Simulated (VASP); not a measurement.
# BN (P6_3/mmc) in VASP: settings compared, part 2 of 2

VASP 6.6.1.

## (3) Single point, LDA

Contents of INCAR:

```
SYSTEM = BN
  ALGO = Normal
  EDIFF = 1E-6
  ENCUT = 520
  ISIF = 2
  ISMEAR = 0
  LASPH = .True.
  LCHARG = .True.
  LELF = .True.
  LREAL = .False.
  LUSENCCL = .False.
  LVHAR = .True.
  LWAVE = .False.
  NBANDS = 16
  NELM = 80
  PREC = Accurate
  SIGMA = 0.01
```

Contents of KPOINTS:

```
k-points
0
Gamma
  9 9 2
  0 0 0
```

Contents of POSCAR:

```
BN
1.0
    2.4982400000      0.0000000000      0.0000000000
   -1.2491200000      2.1635393048      0.0000000000
    0.0000000000      0.0000000000      6.6357000000
B N
2 2
Direct
    0.3333333333      0.6666666667      0.2500000000
    0.6666666667      0.3333333333      0.7500000000
    0.3333333333      0.6666666667      0.7500000000
    0.6666666667      0.3333333333      0.2500000000
```

Potentials or basis: VASP PAW LDA potentials, release 64 (B, N).

The run is started by

```sh
cat potpaw_LDA.64/B/POTCAR potpaw_LDA.64/N/POTCAR > POTCAR
mpirun -np 1 vasp_std > vasp.out
```

OUTCAR:

```text
SYSTEM = BN
   EDIFF = 1E-6
   ENCUT = 520
   ISIF = 2
   ISMEAR = 0
   LASPH = .True.
   LREAL = .False.
   NELM = 80
   PREC = Accurate

 ion  position               nearest neighbor table
   1  0.333  0.667  0.250-   4 1.44   4 1.44   4 1.44
   2  0.667  0.333  0.750-   3 1.44   3 1.44   3 1.44
   3  0.333  0.667  0.750-   2 1.44   2 1.44   2 1.44
   4  0.667  0.333  0.250-   1 1.44   1 1.44   1 1.44

  LATTYP: Found a hexagonal cell.
 ALAT       =     2.4982400000
 C/A-ratio  =     2.6561499296

  Lattice vectors:

 A1 = (   2.4982400000,   0.0000000000,   0.0000000000)
 A2 = (  -1.2491200000,   2.1635393048,   0.0000000000)
 A3 = (   0.0000000000,   0.0000000000,   6.6357000000)

Analysis of symmetry for initial positions (statically):
=====================================================================
 Subroutine PRICEL returns:
 Original cell was already a primitive cell.

 Routine SETGRP: Setting up the symmetry group for a
 hexagonal supercell.

 Subroutine GETGRP returns: Found 24 space group operations
 (whereof 12 operations were pure point group operations)
 out of a pool of 24 trial point group operations.

The static configuration has the point symmetry D_3d.
 The point group associated with its full space group is D_6h.

Analysis of symmetry for dynamics (positions and initial velocities):
=====================================================================
 Subroutine PRICEL returns:
 Original cell was already a primitive cell.

 Routine SETGRP: Setting up the symmetry group for a
 hexagonal supercell.

 Subroutine GETGRP returns: Found 24 space group operations
 (whereof 12 operations were pure point group operations)
 out of a pool of 24 trial point group operations.

The dynamic configuration has the point symmetry D_3d.
 The point group associated with its full space group is D_6h.

 Subroutine INISYM returns: Found 24 space group operations
 (whereof 12 operations are pure point group operations),
 and found     1 'primitive' translations

----------------------------------------------------------------------------------------

                                     Primitive cell

  volume of cell :      35.8662

  direct lattice vectors                    reciprocal lattice vectors
     2.498240000  0.000000000  0.000000000     0.400281798  0.231102804 -0.000000000
    -1.249120000  2.163539305  0.000000000     0.000000000  0.462205608  0.000000000
     0.000000000  0.000000000  6.635700000     0.000000000 -0.000000000  0.150700002

  length of vectors
     2.498240000  2.498240000  6.635700000     0.462205608  0.462205608  0.150700002

  position of ions in fractional coordinates (direct lattice)
     0.333333333  0.666666667  0.250000000
     0.666666667  0.333333333  0.750000000
     0.333333333  0.666666667  0.750000000
     0.666666667  0.333333333  0.250000000

  ion indices of the primitive-cell ions
   primitive index   ion index
                 1           1
                 2           2
                 3           3
                 4           4

[... 25 lines left out ...]

 Following reciprocal coordinates:
            Coordinates               Weight
  0.000000  0.000000  0.000000      1.000000
  0.111111  0.000000  0.000000      6.000000
  0.222222  0.000000  0.000000      6.000000
  0.333333  0.000000  0.000000      6.000000
  0.444444  0.000000  0.000000      6.000000
  0.111111  0.111111  0.000000      6.000000
[... 16 lines left out ...]
  0.333333  0.222222  0.500000     12.000000
  0.333333  0.333333  0.500000      2.000000
   k-points           NKPTS =     24   k-points in BZ     NKDIM =     24   number of bands    NBANDS=     16
   number of dos      NEDOS =    301   number of ions     NIONS =      4
   total plane-waves  NPLWV =  20000
   dimension x,y,z NGX =    20 NGY =   20 NGZ =   50
   dimension x,y,z NGXF=    40 NGYF=   40 NGZF=  100
   ions per type =               2   2
   NGX,Y,Z   is equivalent  to a cutoff of  13.31, 13.31, 12.53 a.u.
   NGXF,Y,Z  is equivalent  to a cutoff of  26.62, 26.62, 25.05 a.u.
 SYSTEM =  BN
   PREC   = accura    normal or accurate (medium, high low for compatibility)
   ISTART =      0    job   : 0-new  1-cont  2-samecut
   ICHARG =      2    charge: 1-file 2-atom 10-const
   ISPIN  =      1    spin polarized calculation?
   LNONCOLLINEAR =      F non collinear calculations
   LSORBIT =      F    spin-orbit coupling
   LASPH  =      T    aspherical Exc in radial PAW
   ENCUT  =  520.0 eV  38.22 Ry    6.18 a.u.   4.65  4.65 12.34*2*pi/ulx,y,z
   NELM   =     80;   NELMIN=  2; NELMDL= -5     # of ELM steps
   EDIFF  = 0.1E-05   stopping-criterion for ELM
   LREAL  =      F    real-space projection
   EDIFFG = 0.1E-04   stopping-criterion for IOM
   NSW    =      0    number of steps for IOM
   IBRION =     -1    ionic relax: 0-MD 1-quasi-New 2-CG
   NFREE  =      0    steps in history (QN), initial steepest desc. (CG)
   ISIF   =      2    stress and relaxation
   ISYM   =      2    0-nonsym 1-usesym 2-fastsym
   POTIM  = 0.5000    time-step for ionic-motion
   TEBEG  =    0.0;   TEEND  =   0.0 temperature during run
   PSTRESS=    0.0 pullay stress
   NELECT =      16.0000    total number of electrons
   NUPDOWN=      -1.0000    fix difference up-down
   EMIN   =  10.00;   EMAX   =-10.00  energy-range for DOS
   EFERMI =   0.00;   METHOD = LEGACY
   ISMEAR =     0;   SIGMA  =   0.01  broadening in eV -4-tet -1-fermi 0-gaus
   EFERMI_NEDOS =   21; number of points for ismear=-14 and -15
   IALGO  =     38    algorithm
   IMIX   =      4    mixing-type and parameters
     AMIX     =   0.40;   BMIX     =  1.00
     AMIX_MAG =   1.60;   BMIX_MAG =  1.00
  volume/ion in A,a.u.               =       8.97        60.51
  Fermi-wavevector in a.u.,A,eV,Ry     =   1.250891  2.363842 21.289433  1.564729
  Thomas-Fermi vector in A             =   2.384864
   LORBIT       =      0    0 simple, 1 ext, 2 COOP (PROOUT), +10 PAW based schemes
   GGA     = CA    functional components
   LHFCALC =     F    Hartree Fock is set to
   AEXX    =    0.0000 exact exchange contribution
   IVDW    =     0    specifies the selected vdW correction
   LEPSILON=     F    determine dielectric tensor
   LRPA    =     F    only Hartree local field effects (RPA)
 non-spin polarized calculation
 Gauss-broadening in eV      SIGMA  =   0.01
  energy-cutoff  :      520.00
  volume of cell :       35.87
 maximum number of plane-waves:       985
 NGX is ok and might be reduce to    20
   NGX =  9   NGY =  9   NGZ = 25

 number of electron      16.0000003 magnetization

 Free energy of the ion-electron system (eV)
  ---------------------------------------------------
  ext. energy  EPLUGINS =         0.00000000
  ---------------------------------------------------
  free energy    TOTEN  =       -38.57618620 eV

  energy without entropy =      -38.57618620  energy(sigma->0) =      -38.57618620

 E-fermi :   2.2771     XC(G=0): -10.5392

 val. band max:        2.1825723603   @ k =   0.3333   0.3333   0.5000
 cond. band min:       6.3970918971   @ k =   0.4444   0.1111   0.0000
 fundamental gap:      4.2145195368
 Fermi energy:         2.2771293139

 k-point     1 :       0.0000    0.0000    0.0000
  band No.  band energies     occupation
      1     -15.4480      2.00000
      2     -15.1317      2.00000
      3      -4.1859      2.00000
      4      -1.9665      2.00000
      5       0.8491      2.00000
      6       0.8491      2.00000
[... 433 lines left out ...]
      3      -5.8090      2.00000
      4      -5.8090      2.00000
      5      -4.8810      2.00000
      6      -4.8810      2.00000
[... 8 lines left out ...]
     15      19.5822      0.00000
     16      19.5822      0.00000

------------------------ aborting loop because EDIFF is reached ----------------------------------------

  FORCE on cell =-STRESS in cart. coord.  units (eV):
  Direction    XX          YY          ZZ          XY          YZ          ZX
  --------------------------------------------------------------------------------------
  -------------------------------------------------------------------------------------
  Total       -0.7594712     -0.7594712     -0.1536077      0.0000000     -0.0000000      0.0000000
  in kB      -33.9262781    -33.9262781     -6.8617980      0.0000000     -0.0000000      0.0000000
  external PRESSURE =     -24.9047847 kB  Pullay stress =       0.0000000 kB

 VOLUME and BASIS-vectors are now :
 -----------------------------------------------------------------------------
  energy-cutoff  :      520.00
  volume of cell :       35.87
      direct lattice vectors                 reciprocal lattice vectors
     2.498240000  0.000000000  0.000000000     0.400281798  0.231102804 -0.000000000
    -1.249120000  2.163539305  0.000000000     0.000000000  0.462205608  0.000000000
     0.000000000  0.000000000  6.635700000     0.000000000 -0.000000000  0.150700002

 POSITION                                       TOTAL-FORCE (eV/Angst)
 -----------------------------------------------------------------------------------
     -0.00000      1.44236      1.65892         0.000000     -0.000000      0.000000
      1.24912      0.72118      4.97677        -0.000000     -0.000000      0.000000
     -0.00000      1.44236      4.97677         0.000000      0.000000      0.000000
      1.24912      0.72118      1.65892        -0.000000     -0.000000      0.000000
 -----------------------------------------------------------------------------------
    total drift:                               -0.000000      0.000000      0.000000

  FREE ENERGIE OF THE ION-ELECTRON SYSTEM (eV)
  ---------------------------------------------------
  free  energy   TOTEN  =       -38.5761862045 eV

  energy  without entropy=      -38.5761862045  energy(sigma->0) =      -38.57618620
```

OSZICAR:

```text
N       E                     dE             d eps       ncg     rms          rms(c)
DAV:   1     0.406701907078E+02    0.40670E+02   -0.80289E+03   776   0.924E+02
DAV:   2    -0.397744983718E+02   -0.80445E+02   -0.74053E+02  1056   0.207E+02
DAV:   3    -0.425720909930E+02   -0.27976E+01   -0.27880E+01   960   0.377E+01
DAV:   4    -0.425875468375E+02   -0.15456E-01   -0.15450E-01   992   0.317E+00
DAV:   5    -0.425876879374E+02   -0.14110E-03   -0.14110E-03   960   0.285E-01    0.111E+01
DAV:   6    -0.390570510804E+02    0.35306E+01   -0.57871E+00   872   0.181E+01    0.480E+00
DAV:   7    -0.386988014370E+02    0.35825E+00   -0.45980E-01  1024   0.473E+00    0.299E+00
DAV:   8    -0.385815793169E+02    0.11722E+00   -0.28152E-01   960   0.353E+00    0.468E-01
DAV:   9    -0.385761747993E+02    0.54045E-02   -0.16215E-02   904   0.966E-01    0.184E-01
DAV:  10    -0.385761714837E+02    0.33156E-05   -0.81593E-04   952   0.203E-01    0.263E-02
DAV:  11    -0.385761866746E+02   -0.15191E-04   -0.30082E-05   920   0.445E-02    0.190E-02
DAV:  12    -0.385761862045E+02    0.47012E-06   -0.72237E-06   928   0.193E-02
   1 F= -.38576186E+02 E0= -.38576186E+02  d E =-.205885E-42
```

It took 11 s on 1 × NVIDIA H100 80GB with 1 thread of AMD EPYC 7R13 (Zen 3), shared host; peak memory 1.2 GiB.

What came out:

| Item | Value |
| --- | --- |
| Free energy | -38.5762 eV |
| Pressure | -2.5 GPa |
| Band gap on the k mesh | 4.21 eV, indirect (least direct gap 4.51 eV) |

Stress tensor (GPa, compression positive):
```
-3.39  0.00  0.00
 0.00 -3.39  0.00
 0.00  0.00 -0.69
```

Levels at points of the mesh, in eV from the valence-band top:
| k point | band 5 | band 6 | band 7 | band 8 | band 9 | band 10 | band 11 | band 12 |
| --- | --- | --- | --- | --- | --- | --- | --- | --- |
| (0.00, 0.00, 0.00) | -1.33 | -1.33 | -1.30 | -1.30 | 4.94 | 10.06 | 11.49 | 11.49 |
| (0.00, 0.00, 0.50) | -1.31 | -1.31 | -1.31 | -1.31 | 7.37 | 7.37 | 11.55 | 11.55 |

Caveat: the k mesh is coarse (spacing up to 0.47 Å⁻¹), so the values aren't converged; an odd mesh through Γ misses points on the zone boundary, where band edges often lie.
